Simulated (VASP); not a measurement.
# PtSe2 (Sudovikovite) with PBEsol: from relaxation to properties, part 4 of 5

How well does PBEsol reproduce what experiment finds for PtSe2 (Sudovikovite)? The cell is relaxed first, and properties follow on it. The start is a cell from a database of measured crystal structures.

VASP 6.6.1, plane waves and PAW; the level of theory is named at each step.

So far. Step 5 (Band structure (PBEsol)): There is no gap at this level. Step 6 (Total and projected DOS (PBEsol)): The finer mesh and the other smearing move the Fermi level by +0.07 eV from the 8×8×6 run, one measure of the sampling error in the zero of the bands above. Of the states within 0.3 eV of the Fermi level, the largest shares in the PAW spheres are Pt d 33 % and Se p 32 %. The rest lies in smaller channels or between the spheres. The relaxed cell has a = 3.762, c = 4.832 Å (conventional setting).

The database entry behind the starting cell has ideal inner coordinates that were not refined, so it need not match the best structure at ambient conditions.

### Step 7. Vibrations at Γ (PBEsol)

Level of this step: PBEsol; plane waves and PAW (Pt, Se) (VASP).

Zone-centre modes test whether the atoms sit at a minimum within this cell. IBRION = 8 takes the force constants from linear response, which needs tightly converged orbitals.

Input file INCAR:

```
SYSTEM = PtSe2
PREC = Accurate
ENCUT = 400
EDIFF = 1E-08
NELM = 100
ISMEAR = 1
SIGMA = 0.2
LREAL = .FALSE.
ALGO = Normal
GGA = PS
NBANDS = 17
LASPH = .TRUE.
LORBIT = 11
LWAVE = .FALSE.
LCHARG = .FALSE.
KPAR = 2
IBRION = 8
ISIF = 2
```

Input file POSCAR:

```
PtSe2
1.0
    3.7623581480      0.0000000000      0.0000000000
   -1.8811790741      3.2582977344      0.0000000000
    0.0000000000      0.0000000000      4.8320308740
Pt Se
1 2
Direct
    0.0000000000      0.0000000000      0.0000000000
    0.3333333333      0.6666666667      0.2624743904
    0.6666666667      0.3333333333      0.7375256096
```

Input file KPOINTS:

```
Automatic mesh
0
Gamma
12 12 8
0 0 0
```

PAW data sets: Pt and Se (PBE family, release 64).

Run with:

```
mpirun -np 2 vasp_std
```

The program printed:

```text
[... set-up lines as in an earlier step ...]
 entering main loop
       N       E                     dE             d eps       ncg     rms          rms(c)
DAV:   1     0.890996775899E+02    0.89100E+02   -0.87867E+03  4686   0.916E+02
DAV:   2    -0.130266682445E+02   -0.10213E+03   -0.99081E+02  5541   0.196E+02
DAV:   3    -0.167032779378E+02   -0.36766E+01   -0.36563E+01  5367   0.380E+01
DAV:   4    -0.167270136392E+02   -0.23736E-01   -0.23729E-01  5732   0.335E+00
DAV:   5    -0.167272519688E+02   -0.23833E-03   -0.23832E-03  5725   0.318E-01    0.127E+01
DAV:   6    -0.161558483423E+02    0.57140E+00   -0.48553E+00  4548   0.197E+01    0.780E+00
DAV:   7    -0.159296523400E+02    0.22620E+00   -0.90829E-01  4563   0.945E+00    0.382E+00
DAV:   8    -0.159068601966E+02    0.22792E-01   -0.62793E-02  4864   0.168E+00    0.837E-01
DAV:   9    -0.159037455738E+02    0.31146E-02   -0.77151E-03  5111   0.840E-01    0.207E-01
DAV:  10    -0.159037543643E+02   -0.87905E-05   -0.11717E-03  5087   0.211E-01    0.342E-02
DAV:  11    -0.159037536091E+02    0.75524E-06   -0.46503E-05  5769   0.569E-02    0.227E-02
DAV:  12    -0.159037531877E+02    0.42135E-06   -0.32625E-06  4925   0.136E-02    0.437E-03
DAV:  13    -0.159037531654E+02    0.22309E-07   -0.57271E-07  5835   0.507E-03    0.129E-03
DAV:  14    -0.159037531709E+02   -0.55240E-08   -0.38442E-08  5186   0.152E-03
   1 F= -.15903753E+02 E0= -.15903837E+02  d E =0.250947E-03
 Linear response reoptimize wavefunctions to high precision
DAV:   1    -0.159037531661E+02    0.48585E-08   -0.69542E-09  5077   0.555E-04
DAV:   2    -0.159037531661E+02   -0.26603E-10   -0.14971E-10  2491   0.786E-05
 Linear response DOF=           4
 Linear response progress:
  Degree of freedom:   1/  4
       N       E                     dE             d eps       ncg     rms          rms(c)
RMM:   1    -0.256460392222E+00   -0.25646E+00   -0.26079E-01 18465   0.327E+00
RMM:   2    -0.248809835091E+00    0.76506E-02   -0.72634E-03 16348   0.507E-01    0.195E-01
RMM:   3    -0.248622114822E+00    0.18772E-03   -0.41949E-04 17791   0.121E-01    0.117E-01
RMM:   4    -0.249067910316E+00   -0.44580E-03   -0.53088E-04 18494   0.123E-01    0.224E-02
RMM:   5    -0.249115643844E+00   -0.47734E-04   -0.36845E-05 18052   0.367E-02    0.944E-03
RMM:   6    -0.249155419504E+00   -0.39776E-04   -0.74517E-07 18889   0.589E-03    0.147E-03
RMM:   7    -0.249140787824E+00    0.14632E-04   -0.15393E-07 19093   0.180E-03    0.100E-03
RMM:   8    -0.249128705615E+00    0.12082E-04   -0.29038E-07 19107   0.796E-04    0.356E-04
RMM:   9    -0.249124310042E+00    0.43956E-05   -0.21962E-07 18713   0.992E-04    0.165E-04
RMM:  10    -0.249124938245E+00   -0.62820E-06   -0.28098E-07 18571   0.451E-04    0.268E-05
RMM:  11    -0.249125159191E+00   -0.22095E-06   -0.10023E-07 19831   0.203E-04    0.148E-05
RMM:  12    -0.249125226775E+00   -0.67583E-07   -0.41239E-08 19886   0.173E-04    0.124E-06
RMM:  13    -0.249125253612E+00   -0.26838E-07   -0.97763E-08 20402   0.153E-04    0.206E-06
RMM:  14    -0.249125228407E+00    0.25206E-07   -0.99692E-08 18454   0.146E-04    0.128E-06
RMM:  15    -0.249125224478E+00    0.39287E-08   -0.97995E-08 18254   0.146E-04    0.158E-07
 first order change of Fermi-energy   0.29456E-03
 force on displaced ion       1 direction 1 : -14.665   0.000   0.000
 Linear response progress:
  Degree of freedom:   2/  4
       N       E                     dE             d eps       ncg     rms          rms(c)
RMM:   1    -0.270633754049E+00   -0.27063E+00   -0.26739E-01  7691   0.329E+00
RMM:   2    -0.262207908839E+00    0.84258E-02   -0.71569E-03  6690   0.532E-01    0.206E-01
RMM:   3    -0.261843429955E+00    0.36448E-03   -0.73575E-04  7253   0.149E-01    0.118E-01
RMM:   4    -0.262093988227E+00   -0.25056E-03   -0.46783E-04  7439   0.113E-01    0.368E-02
RMM:   5    -0.262232051965E+00   -0.13806E-03   -0.10631E-05  7544   0.220E-02    0.150E-02
RMM:   6    -0.262280358183E+00   -0.48306E-04   -0.40084E-06  7032   0.113E-02    0.228E-03
RMM:   7    -0.262254749208E+00    0.25609E-04   -0.17452E-07  7707   0.223E-03    0.650E-04
RMM:   8    -0.262244990283E+00    0.97589E-05   -0.78318E-08  7730   0.593E-04    0.947E-05
RMM:   9    -0.262245501382E+00   -0.51110E-06   -0.59639E-08  7856   0.224E-04    0.429E-05
RMM:  10    -0.262245324862E+00    0.17652E-06   -0.29393E-08  8046   0.156E-04    0.154E-05
RMM:  11    -0.262245204875E+00    0.11999E-06   -0.54180E-08  8125   0.134E-04    0.707E-06
RMM:  12    -0.262245291905E+00   -0.87030E-07   -0.43445E-08  8267   0.127E-04    0.122E-06
RMM:  13    -0.262245301291E+00   -0.93857E-08   -0.47043E-08  7316   0.122E-04    0.476E-07
 first order change of Fermi-energy  -0.37782E-03
 force on displaced ion       1 direction 3 :   0.000   0.000 -15.180
 Linear response progress:
  Degree of freedom:   3/  4
       N       E                     dE             d eps       ncg     rms          rms(c)
RMM:   1    -0.775432578817E-01   -0.77543E-01    0.59924E-02 47695   0.151E+00
RMM:   2    -0.762837537112E-01    0.12595E-02   -0.15586E-03 30833   0.234E-01    0.104E-01
RMM:   3    -0.761672343158E-01    0.11652E-03   -0.45488E-05 33488   0.386E-02    0.598E-02
RMM:   4    -0.761257343594E-01    0.41500E-04   -0.26937E-05 34308   0.313E-02    0.641E-03
RMM:   5    -0.761353642996E-01   -0.96299E-05   -0.23005E-07 34459   0.525E-03    0.131E-03
RMM:   6    -0.761361668263E-01   -0.80253E-06    0.28290E-08 34807   0.152E-03    0.374E-04
RMM:   7    -0.761348907983E-01    0.12760E-05    0.68195E-08 35161   0.515E-04    0.783E-05
RMM:   8    -0.761347122776E-01    0.17852E-06    0.85605E-08 35718   0.160E-04    0.367E-05
RMM:   9    -0.761346034291E-01    0.10885E-06    0.13498E-08 35684   0.114E-04    0.140E-05
RMM:  10    -0.761345687994E-01    0.34630E-07    0.34287E-10 36241   0.100E-04    0.347E-06
RMM:  11    -0.761345874323E-01   -0.18633E-07    0.29326E-09 35797   0.914E-05    0.939E-07
RMM:  12    -0.761345887452E-01   -0.13129E-08    0.18776E-08 29280   0.888E-05    0.432E-07
 first order change of Fermi-energy  -0.22566E-05
 force on displaced ion       2 direction 1 :  -7.495   0.000   0.000
 Linear response progress:
  Degree of freedom:   4/  4
       N       E                     dE             d eps       ncg     rms          rms(c)
RMM:   1    -0.914000286088E-01   -0.91400E-01    0.54227E-02 10362   0.148E+00
RMM:   2    -0.892777169472E-01    0.21223E-02   -0.18103E-03  7027   0.250E-01    0.152E-01
RMM:   3    -0.890657192638E-01    0.21200E-03   -0.17548E-04  7589   0.656E-02    0.101E-01
RMM:   4    -0.889663384834E-01    0.99381E-04   -0.56408E-05  7515   0.452E-02    0.516E-02
RMM:   5    -0.889276007434E-01    0.38738E-04   -0.19037E-05  7600   0.240E-02    0.893E-03
RMM:   6    -0.889384510483E-01   -0.10850E-04    0.33180E-07  7670   0.356E-03    0.313E-03
RMM:   7    -0.889454047029E-01   -0.69537E-05   -0.26959E-07  7601   0.234E-03    0.778E-04
RMM:   8    -0.889436346027E-01    0.17701E-05   -0.74005E-08  7802   0.588E-04    0.161E-04
RMM:   9    -0.889433145757E-01    0.32003E-06   -0.13298E-08  7859   0.176E-04    0.513E-05
RMM:  10    -0.889432638291E-01    0.50747E-07    0.91729E-09  7945   0.133E-04    0.106E-05
RMM:  11    -0.889432852659E-01   -0.21437E-07   -0.81879E-09  8155   0.997E-05    0.324E-06
RMM:  12    -0.889432824965E-01    0.27694E-08   -0.55477E-09  7381   0.933E-05    0.742E-07
 first order change of Fermi-energy  -0.94609E+00
 force on displaced ion       2 direction 3 :   0.000   0.000  -9.711
 Linear response finished
```

The job ended after 4.6 min (2 MPI ranks of Intel Xeon 6975P-C (Granite Rapids), shared host; peak memory 2 GiB).

Parts of OUTCAR (step 7):

```text
   k-points           NKPTS =    131   k-points in BZ     NKDIM =    131   number of bands    NBANDS=     17

   NELECT =      22.0000    total number of electrons

  Total        0.0030557      0.0030557      0.0407788     -0.0000000      0.0000000     -0.0000000
  in kB        0.0826488      0.0826488      1.1029718     -0.0000000      0.0000000     -0.0000000
  external PRESSURE =       0.4227565 kB  Pullay stress =       0.0000000 kB

 POSITION                                       TOTAL-FORCE (eV/Angst)
 -----------------------------------------------------------------------------------
      0.00000      0.00000      0.00000         0.000000      0.000000     -0.000000
     -0.00000      2.17220      1.26828         0.000000      0.000000     -0.019916
      1.88118      1.08610      3.56375        -0.000000     -0.000000      0.019916
 -----------------------------------------------------------------------------------
    total drift:                               -0.000000      0.000000      0.000000

 Eigenvectors and eigenvalues of the dynamical matrix
 ----------------------------------------------------

   1 f  =    6.519311 THz    40.962042 2PiTHz  217.460821 cm-1    26.961693 meV
             X         Y         Z           dx          dy          dz
      0.000000  0.000000  0.000000    -0.000000   -0.000000    0.668926
     -0.000000  2.172198  1.268284     0.000000    0.000000   -0.525613
      1.881179  1.086099  3.563747     0.000000    0.000000   -0.525613

   2 f  =    6.409064 THz    40.269335 2PiTHz  213.783356 cm-1    26.505746 meV
             X         Y         Z           dx          dy          dz
      0.000000  0.000000  0.000000     0.261224   -0.615666   -0.000000
     -0.000000  2.172198  1.268284    -0.205333    0.483939    0.000000
      1.881179  1.086099  3.563747    -0.205333    0.483939    0.000000

   3 f  =    6.409064 THz    40.269335 2PiTHz  213.783356 cm-1    26.505746 meV
             X         Y         Z           dx          dy          dz
      0.000000  0.000000  0.000000     0.615666    0.261224    0.000000
     -0.000000  2.172198  1.268284    -0.483939   -0.205333   -0.000000
      1.881179  1.086099  3.563747    -0.483939   -0.205333   -0.000000

   4 f  =    6.052579 THz    38.029475 2PiTHz  201.892299 cm-1    25.031444 meV
             X         Y         Z           dx          dy          dz
      0.000000  0.000000  0.000000     0.000000   -0.000000    0.000000
     -0.000000  2.172198  1.268284    -0.000000    0.000000   -0.707107
      1.881179  1.086099  3.563747    -0.000000   -0.000000    0.707107

   5 f  =    4.867443 THz    30.583045 2PiTHz  162.360414 cm-1    20.130117 meV
             X         Y         Z           dx          dy          dz
      0.000000  0.000000  0.000000    -0.000000    0.000000   -0.000000
     -0.000000  2.172198  1.268284    -0.276191    0.650937   -0.000000
      1.881179  1.086099  3.563747     0.276191   -0.650937   -0.000000

   6 f  =    4.867443 THz    30.583045 2PiTHz  162.360414 cm-1    20.130117 meV
             X         Y         Z           dx          dy          dz
      0.000000  0.000000  0.000000     0.000000   -0.000000   -0.000000
     -0.000000  2.172198  1.268284    -0.650937   -0.276191    0.000000
      1.881179  1.086099  3.563747     0.650937    0.276191   -0.000000

   7 f/i=    0.000534 THz     0.003353 2PiTHz    0.017799 cm-1     0.002207 meV
             X         Y         Z           dx          dy          dz
      0.000000  0.000000  0.000000    -0.737284   -0.095546    0.000000
     -0.000000  2.172198  1.268284    -0.468986   -0.060777    0.000000
      1.881179  1.086099  3.563747    -0.468986   -0.060777    0.000000

   8 f/i=    0.000534 THz     0.003353 2PiTHz    0.017799 cm-1     0.002207 meV
             X         Y         Z           dx          dy          dz
      0.000000  0.000000  0.000000    -0.095546    0.737284    0.000000
     -0.000000  2.172198  1.268284    -0.060777    0.468986    0.000000
      1.881179  1.086099  3.563747    -0.060777    0.468986    0.000000

   9 f/i=    0.000631 THz     0.003965 2PiTHz    0.021048 cm-1     0.002610 meV
             X         Y         Z           dx          dy          dz
      0.000000  0.000000  0.000000    -0.000000    0.000000   -0.743329
     -0.000000  2.172198  1.268284    -0.000000    0.000000   -0.473002
      1.881179  1.086099  3.563747    -0.000000    0.000000   -0.473002

 ELASTIC MODULI CONTR FROM IONIC RELAXATION (kBar)
 Direction    XX          YY          ZZ          XY          YZ          ZX
 --------------------------------------------------------------------------------
 XX        -578.5715   -362.1811   -552.3660      0.0000    233.9559     -0.0000
 YY        -362.1811   -578.5715   -552.3660      0.0000   -233.9559      0.0000
 ZZ        -552.3660   -552.3660   -648.6471      0.0000     -0.0000     -0.0000
 XY           0.0000      0.0000      0.0000   -108.1952      0.0000    215.0908
 YZ         233.9559   -233.9559     -0.0000      0.0000   -505.8943      0.0000
 ZX          -0.0000      0.0000     -0.0000    215.0908      0.0000   -427.5977
 --------------------------------------------------------------------------------

[... 7 parts as in an earlier step ...]

[... 3 further parts left out ...]
```

Energies printed during the response cycles are not total energies of the cell.

This step gave:

- bands: 17
- pressure of the cell: 0.04228 GPa
- largest force of the cell: 0.01992 eV/Å
- Fermi energy: 6.631 eV

The modes at Γ (shares of kinetic energy by element, %):

```tsv
mode	frequency (cm⁻¹)	symmetry	Pt %	Se %
1	0.0	acoustic	55	45
2	0.0	acoustic	55	45
3	0.0	acoustic	55	45
4	162.4	Eg	0	100
5	162.4	Eg	0	100
6	201.9	A1g	0	100
7	213.8	Eu	45	55
8	213.8	Eu	45	55
9	217.5	A2u	45	55
```

Displacements in mode 4 (162.4 cm⁻¹), the largest set to 1:
```
Pt1  0.00  0.00  0.00
Se2 -1.00 -0.42  0.00
Se3  1.00  0.42  0.00
```

Displacements in mode 9 (217.5 cm⁻¹), the largest set to 1:
```
Pt1  0.00  0.00  0.81
Se2  0.00  0.00 -1.00
Se3  0.00  0.00 -1.00
```

The three acoustic modes come out at zero, and all others are real. By the characters of their eigenvectors the optical modes sort into (cm⁻¹) Raman active: Eg 162, A1g 202; infrared active: Eu 214, A2u 217. With a centre of inversion no mode is active in both.

(Continued in part 5 of 5.)

[Lines on the potential files, build, host, timing and source positions are cut from VASP's logs without a mark.]

[Logs are printed without paths, hosts, clocks, repeated set-up lines and the standing remarks that a program may print on its own settings, such as how far it seeks lower states.]

[Hosts, paths, dates, database ids (printed as entryN), source tags and the programs' standing remarks are cut or masked in the printed files.]

[A measured line is paired with the nearest computed mode of its activity, which favours agreement.]

[In band tables of VASP the shares of atoms and orbitals are scaled to a sum of 1 inside the atoms' spheres.]
